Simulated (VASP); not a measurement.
# LiMg (Pm-3m) in VASP: a series of runs, part 2 of 2

VASP 6.6.1.

**3. Single point, r2SCAN**

This run uses another cell than the first one, of 20.72 Å³/atom.

Input file POSCAR:

```
LiMg
1.0
    3.4602696540      0.0000000000      0.0000000000
    0.0000000000      3.4602696540      0.0000000000
    0.0000000000      0.0000000000      3.4602696540
Li Mg
1 1
Direct
    0.0000000000      0.0000000000      0.0000000000
    0.5000000000      0.5000000000      0.5000000000
```

Input file INCAR.step1:

```
ALGO = Normal
EDIFF = 1E-4
ENCUT = 520
GGA = PE
ISMEAR = -1
LASPH = T
LCHARG = F
LREAL = F
LWAVE = T
NBANDS = 10
NELM = 100
PREC = Accurate
SIGMA = 0.1
```

Input file INCAR.step2:

```
ALGO = Normal
EDIFF = 1E-6
ENCUT = 520
ISIF = 2
ISMEAR = -1
ISTART = 1
LASPH = T
LCHARG = F
LMIXTAU = T
LREAL = F
LWAVE = F
METAGGA = R2SCAN
NBANDS = 10
NELM = 100
PREC = Accurate
SIGMA = 0.1
```

Input file KPOINTS:

```
k-points
0
Gamma
  7 7 7
```

Potentials or basis: VASP PAW PBE potentials, release 64 (Li_sv, Mg).

Run with:

```sh
> cat potpaw_PBE.64/Li_sv/POTCAR potpaw_PBE.64/Mg/POTCAR > POTCAR
> cp INCAR.step1 INCAR
> mpirun -np 1 vasp_std > vasp.out
> cp INCAR.step2 INCAR
> mpirun -np 1 vasp_std > vasp.out
```

OUTCAR:

```text
EDIFF = 1E-6
   ENCUT = 520
   ISIF = 2
   ISMEAR = -1
   ISTART = 1
   LASPH = T
   LREAL = F
   METAGGA = R2SCAN
   NELM = 100
   PREC = Accurate

 ion  position               nearest neighbor table
   1  0.000  0.000  0.000-   2 3.00   2 3.00   2 3.00   2 3.00   2 3.00   2 3.00   2 3.00   2 3.00

   2  0.500  0.500  0.500-   1 3.00   1 3.00   1 3.00   1 3.00   1 3.00   1 3.00   1 3.00   1 3.00

  LATTYP: Found a simple cubic cell.
 ALAT       =     3.4602696540

  Lattice vectors:

 A1 = (   3.4602696540,   0.0000000000,   0.0000000000)
 A2 = (   0.0000000000,   3.4602696540,   0.0000000000)
 A3 = (   0.0000000000,   0.0000000000,   3.4602696540)

Analysis of symmetry for initial positions (statically):
=====================================================================
 Subroutine PRICEL returns:
 Original cell was already a primitive cell.

 Routine SETGRP: Setting up the symmetry group for a
 simple cubic supercell.

 Subroutine GETGRP returns: Found 48 space group operations
 (whereof 48 operations were pure point group operations)
 out of a pool of 48 trial point group operations.

The static configuration has the point symmetry O_h .

Analysis of symmetry for dynamics (positions and initial velocities):
=====================================================================
 Subroutine PRICEL returns:
 Original cell was already a primitive cell.

 Routine SETGRP: Setting up the symmetry group for a
 simple cubic supercell.

 Subroutine GETGRP returns: Found 48 space group operations
 (whereof 48 operations were pure point group operations)
 out of a pool of 48 trial point group operations.

The dynamic configuration has the point symmetry O_h .

 Subroutine INISYM returns: Found 48 space group operations
 (whereof 48 operations are pure point group operations),
 and found     1 'primitive' translations

----------------------------------------------------------------------------------------

                                     Primitive cell

  volume of cell :      41.4314

  direct lattice vectors                    reciprocal lattice vectors
     3.460269654  0.000000000  0.000000000     0.288994818  0.000000000  0.000000000
     0.000000000  3.460269654  0.000000000     0.000000000  0.288994818  0.000000000
     0.000000000  0.000000000  3.460269654     0.000000000  0.000000000  0.288994818

  length of vectors
     3.460269654  3.460269654  3.460269654     0.288994818  0.288994818  0.288994818

  position of ions in fractional coordinates (direct lattice)
     0.000000000  0.000000000  0.000000000
     0.500000000  0.500000000  0.500000000

  ion indices of the primitive-cell ions
   primitive index   ion index
                 1           1
                 2           2

----------------------------------------------------------------------------------------

 KPOINTS: k-points

Automatic generation of k-mesh.
 Grid dimensions read from file:
 generate k-points for:    7    7    7

 Generating k-lattice:

  Cartesian coordinates                     Fractional coordinates (reciprocal lattice)
     0.041284974  0.000000000  0.000000000     0.142857143  0.000000000  0.000000000
     0.000000000  0.041284974  0.000000000     0.000000000  0.142857143  0.000000000
     0.000000000  0.000000000  0.041284974     0.000000000  0.000000000  0.142857143

  Length of vectors
     0.041284974  0.041284974  0.041284974

  Shift w.r.t. Gamma in fractional coordinates (k-lattice)
     0.000000000  0.000000000  0.000000000

 Subroutine IBZKPT returns following result:
 ===========================================

 Found     20 irreducible k-points:

 Following reciprocal coordinates:
            Coordinates               Weight
  0.000000  0.000000  0.000000      1.000000
  0.142857  0.000000  0.000000      6.000000
  0.285714  0.000000  0.000000      6.000000
  0.428571  0.000000  0.000000      6.000000
  0.142857  0.142857  0.000000     12.000000
  0.285714  0.142857  0.000000     24.000000
[... 12 lines left out ...]
  0.428571  0.428571  0.285714     24.000000
  0.428571  0.428571  0.428571      8.000000
   k-points           NKPTS =     20   k-points in BZ     NKDIM =     20   number of bands    NBANDS=     10
   number of dos      NEDOS =    301   number of ions     NIONS =      2
   total plane-waves  NPLWV =  21952
   dimension x,y,z NGX =    28 NGY =   28 NGZ =   28
   dimension x,y,z NGXF=    56 NGYF=   56 NGZF=   56
   ions per type =               1   1
   NGX,Y,Z   is equivalent  to a cutoff of  13.45, 13.45, 13.45 a.u.
   NGXF,Y,Z  is equivalent  to a cutoff of  26.90, 26.90, 26.90 a.u.
 SYSTEM =  unknown system
   PREC   = accura    normal or accurate (medium, high low for compatibility)
   ISTART =      1    job   : 0-new  1-cont  2-samecut
   ICHARG =      0    charge: 1-file 2-atom 10-const
   ISPIN  =      1    spin polarized calculation?
   LNONCOLLINEAR =      F non collinear calculations
   LSORBIT =      F    spin-orbit coupling
   LASPH  =      T    aspherical Exc in radial PAW
   ENCUT  =  520.0 eV  38.22 Ry    6.18 a.u.   6.43  6.43  6.43*2*pi/ulx,y,z
   NELM   =    100;   NELMIN=  2; NELMDL=  0     # of ELM steps
   EDIFF  = 0.1E-05   stopping-criterion for ELM
   LREAL  =      F    real-space projection
   EDIFFG = 0.1E-04   stopping-criterion for IOM
   NSW    =      0    number of steps for IOM
   IBRION =     -1    ionic relax: 0-MD 1-quasi-New 2-CG
   NFREE  =      0    steps in history (QN), initial steepest desc. (CG)
   ISIF   =      2    stress and relaxation
   ISYM   =      2    0-nonsym 1-usesym 2-fastsym
   POTIM  = 0.5000    time-step for ionic-motion
   TEBEG  =    0.0;   TEEND  =   0.0 temperature during run
   PSTRESS=    0.0 pullay stress
   NELECT =       5.0000    total number of electrons
   NUPDOWN=      -1.0000    fix difference up-down
   EMIN   =  10.00;   EMAX   =-10.00  energy-range for DOS
   EFERMI =   0.00;   METHOD = LEGACY
   ISMEAR =    -1;   SIGMA  =   0.10  broadening in eV -4-tet -1-fermi 0-gaus
   EFERMI_NEDOS =   21; number of points for ismear=-14 and -15
   IALGO  =     38    algorithm
   IMIX   =      4    mixing-type and parameters
     AMIX     =   0.40;   BMIX     =  1.00
     AMIX_MAG =   1.60;   BMIX_MAG =  1.00
  volume/ion in A,a.u.               =      20.72       139.80
  Fermi-wavevector in a.u.,A,eV,Ry     =   0.809012  1.528811  8.905016  0.654500
  Thomas-Fermi vector in A             =   1.917924
   LORBIT       =      0    0 simple, 1 ext, 2 COOP (PROOUT), +10 PAW based schemes
   METAGGA = R2SCAN    functional components
   LHFCALC =     F    Hartree Fock is set to
   AEXX    =    0.0000 exact exchange contribution
   IVDW    =     0    specifies the selected vdW correction
   LEPSILON=     F    determine dielectric tensor
   LRPA    =     F    only Hartree local field effects (RPA)
 non-spin polarized calculation
  energy-cutoff  :      520.00
  volume of cell :       41.43
 maximum number of plane-waves:      1141
 NGX is ok and might be reduce to    28
   NGX = 13   NGY = 13   NGZ = 13

 number of electron       5.0000006 magnetization

 Free energy of the ion-electron system (eV)
  ---------------------------------------------------
  ext. energy  EPLUGINS =         0.00000000
  ---------------------------------------------------
  free energy    TOTEN  =        -6.68272825 eV

  energy without entropy =       -6.66851835  energy(sigma->0) =       -6.67562330

 E-fermi :   1.7439     XC(G=0):  -8.4751

 val. band max:        1.6383253014   @ k =   0.4286   0.2857   0.2857
 cond. band min:       2.0201725675   @ k =   0.2857   0.0000   0.0000
 fundamental gap:      0.3818472661
 Fermi energy:         1.7438965457

 k-point     1 :       0.0000    0.0000    0.0000
  band No.  band energies     occupation
      1     -46.0197      2.00000
      2      -4.1661      2.00000
      3       7.0978      0.00000
      4       7.0978      0.00000
      5       7.0978      0.00000
      6       7.8153      0.00000
      7       7.8153      0.00000
      8      14.1610      0.00000
      9      18.7928      0.00000
     10      18.7928      0.00000
[... 235 lines left out ...]
 k-point    20 :       0.4286    0.4286    0.4286
  band No.  band energies     occupation
      1     -46.0147      2.00000
      2       2.2561      0.01185
      3       3.5330      0.00000
      4       3.5330      0.00000
      5       5.3767      0.00000
      6       5.3767      0.00000
      7       5.4054      0.00000
      8       7.9102      0.00000
      9      10.5134      0.00000
     10      24.0732      0.00000

------------------------ aborting loop because EDIFF is reached ----------------------------------------

  FORCE on cell =-STRESS in cart. coord.  units (eV):
  Direction    XX          YY          ZZ          XY          YZ          ZX
  --------------------------------------------------------------------------------------
  -------------------------------------------------------------------------------------
  Total       -0.2477730     -0.2477730     -0.2477730      0.0000000     -0.0000000      0.0000000
  in kB       -9.5815262     -9.5815262     -9.5815262      0.0000000     -0.0000000      0.0000000
  external PRESSURE =      -9.5815262 kB  Pullay stress =       0.0000000 kB

 VOLUME and BASIS-vectors are now :
 -----------------------------------------------------------------------------
  energy-cutoff  :      520.00
  volume of cell :       41.43
      direct lattice vectors                 reciprocal lattice vectors
     3.460269654  0.000000000  0.000000000     0.288994818  0.000000000  0.000000000
     0.000000000  3.460269654  0.000000000     0.000000000  0.288994818  0.000000000
     0.000000000  0.000000000  3.460269654     0.000000000  0.000000000  0.288994818

 POSITION                                       TOTAL-FORCE (eV/Angst)
 -----------------------------------------------------------------------------------
      0.00000      0.00000      0.00000         0.000000      0.000000      0.000000
      1.73013      1.73013      1.73013         0.000000      0.000000      0.000000
 -----------------------------------------------------------------------------------
    total drift:                               -0.000000     -0.000000     -0.000000

  FREE ENERGIE OF THE ION-ELECTRON SYSTEM (eV)
  ---------------------------------------------------
  free  energy   TOTEN  =        -6.6827282500 eV

  energy  without entropy=       -6.6685183500  energy(sigma->0) =       -6.67562330
```

It took 64 s on 1 thread of Intel Xeon 8259CL, shared host; peak memory 0.16 GiB.

Results:

```
Free energy            : -6.6827 eV
Band gap on the k mesh : zero (an odd number of electrons rules out a gap without spin polarisation)
```

Caveat: the cutoff is under 1.25 times the usual one of these potentials, so pressure, stress and relaxed cells hold a basis-set (Pulay) error; the PAW data sets were made with another functional, which shifts forces and pressure a little.

**4. Single point, r2SCAN**

This run uses another cell than the first one, of 21.51 Å³/atom.

Input file POSCAR:

```
LiMg
1.0
    3.5040751860      0.0000000000      0.0000000000
    0.0000000000      3.5040751860      0.0000000000
    0.0000000000      0.0000000000      3.5040751860
Li Mg
1 1
Direct
    0.0000000000      0.0000000000      0.0000000000
    0.5000000000      0.5000000000      0.5000000000
```

Input file INCAR.step1:

```
PREC = Accurate
ENCUT = 520
ISMEAR = -1
SIGMA = 0.1
LREAL = F
LASPH = T
NELM = 100
NBANDS = 10
GGA = PE
ALGO = Normal
EDIFF = 1E-4
LWAVE = T
LCHARG = F
```

Input file INCAR.step2:

```
PREC = Accurate
ENCUT = 520
EDIFF = 1E-6
ISMEAR = -1
SIGMA = 0.1
LREAL = F
LASPH = T
NELM = 100
ALGO = Normal
ISIF = 2
LWAVE = F
LCHARG = F
METAGGA = R2SCAN
LMIXTAU = T
NBANDS = 10
ISTART = 1
```

Input file KPOINTS:

```
Automatic mesh
0
Gamma
  7 7 7
```

Run with:

```sh
> cat potpaw_PBE.64/Li_sv/POTCAR potpaw_PBE.64/Mg/POTCAR > POTCAR
> cp INCAR.step1 INCAR
> mpirun -np 1 vasp_std > vasp.out
> cp INCAR.step2 INCAR
> mpirun -np 1 vasp_std > vasp.out
```

It took 54 s on 1 thread of Intel Xeon 8259CL, shared host; peak memory 0.16 GiB.

Results (log left out):

| Item | Value |
| --- | --- |
| Free energy | -6.6703 eV |
| Band gap on the k mesh | zero (an odd number of electrons rules out a gap without spin polarisation) |

Levels at points of the mesh, in eV from the Fermi level:
| k point | band 1 | band 2 | band 3 | band 4 | band 5 |
| --- | --- | --- | --- | --- | --- |
| (0.00, 0.00, 0.00) | -47.90 | -5.80 | 5.21 | 5.21 | 5.21 |

Caveat: the cutoff is under 1.25 times the usual one of these potentials, so pressure, stress and relaxed cells hold a basis-set (Pulay) error; the PAW data sets were made with another functional, which shifts forces and pressure a little.

**5. Single point, r2SCAN**

This run uses another cell than the first one, of 22.31 Å³/atom.

Input file POSCAR:

```
LiMg
1.0
    3.5468120222      0.0000000000      0.0000000000
    0.0000000000      3.5468120222      0.0000000000
    0.0000000000      0.0000000000      3.5468120222
Li Mg
1 1
Direct
    0.0000000000      0.0000000000      0.0000000000
    0.5000000000      0.5000000000      0.5000000000
```

Input file INCAR.step1:

```
SYSTEM = LiMg
PREC = Accurate
ENCUT = 520
ISMEAR = -1
SIGMA = 0.1
LREAL = .FALSE.
LASPH = .TRUE.
NELM = 80
NBANDS = 10
GGA = PE
ALGO = Normal
EDIFF = 1E-4
LWAVE = .TRUE.
LCHARG = .FALSE.
```

Input file INCAR.step2:

```
SYSTEM = LiMg
PREC = Accurate
ENCUT = 520
EDIFF = 1E-6
ISMEAR = -1
SIGMA = 0.1
LREAL = .FALSE.
LASPH = .TRUE.
NELM = 80
ALGO = Normal
ISIF = 2
LWAVE = .FALSE.
LCHARG = .FALSE.
METAGGA = R2SCAN
LMIXTAU = .TRUE.
NBANDS = 10
ISTART = 1
```

Input file KPOINTS:

```
Automatic mesh
0
G
  7 7 7
  0 0 0
```

Run with:

```sh
> cat potpaw_PBE.64/Li_sv/POTCAR potpaw_PBE.64/Mg/POTCAR > POTCAR
> cp INCAR.step1 INCAR
> mpirun -np 1 vasp_std > vasp.out
> cp INCAR.step2 INCAR
> mpirun -np 1 vasp_std > vasp.out
```

It took 52 s on 1 thread of Intel Xeon 8259CL, shared host; peak memory 0.16 GiB.

Results (log left out):

```yaml
Free_energy: -6.6504 eV
Band_gap_on_the_k_mesh: zero (an odd number of electrons rules out a gap without spin polarisation)
```

Levels at points of the mesh, in eV from the Fermi level:
```
           k point  band 1  band 2  band 3  band 4  band 5
(0.00, 0.00, 0.00)  -47.99   -5.71    5.08    5.08    5.08
```

Caveat: the cutoff is under 1.25 times the usual one of these potentials, so pressure, stress and relaxed cells hold a basis-set (Pulay) error; the PAW data sets were made with another functional, which shifts forces and pressure a little.

**6. Overview**

| cell | gap on the mesh (eV) |
| --- | --- |
| a = 3.415 Å, 2 atoms | none |
| a = 3.460 Å, 2 atoms | none |
| a = 3.504 Å, 2 atoms | none |
| a = 3.547 Å, 2 atoms | none |

Alike in all rows: task single point; level r2SCAN; potentials or basis VASP PAW PBE potentials, release 64 (Li_sv, Mg); no spin polarisation; k mesh 7 × 7 × 7; cutoff (eV) 520; smearing fermi-dirac 0.1 eV.

Caveats: the cutoff is under 1.25 times the usual one of these potentials, so pressure, stress and relaxed cells hold a basis-set (Pulay) error; the PAW data sets were made with another functional, which shifts forces and pressure a little.

Total energies depend on the potentials used, so only differences within one code and one set of settings carry meaning.
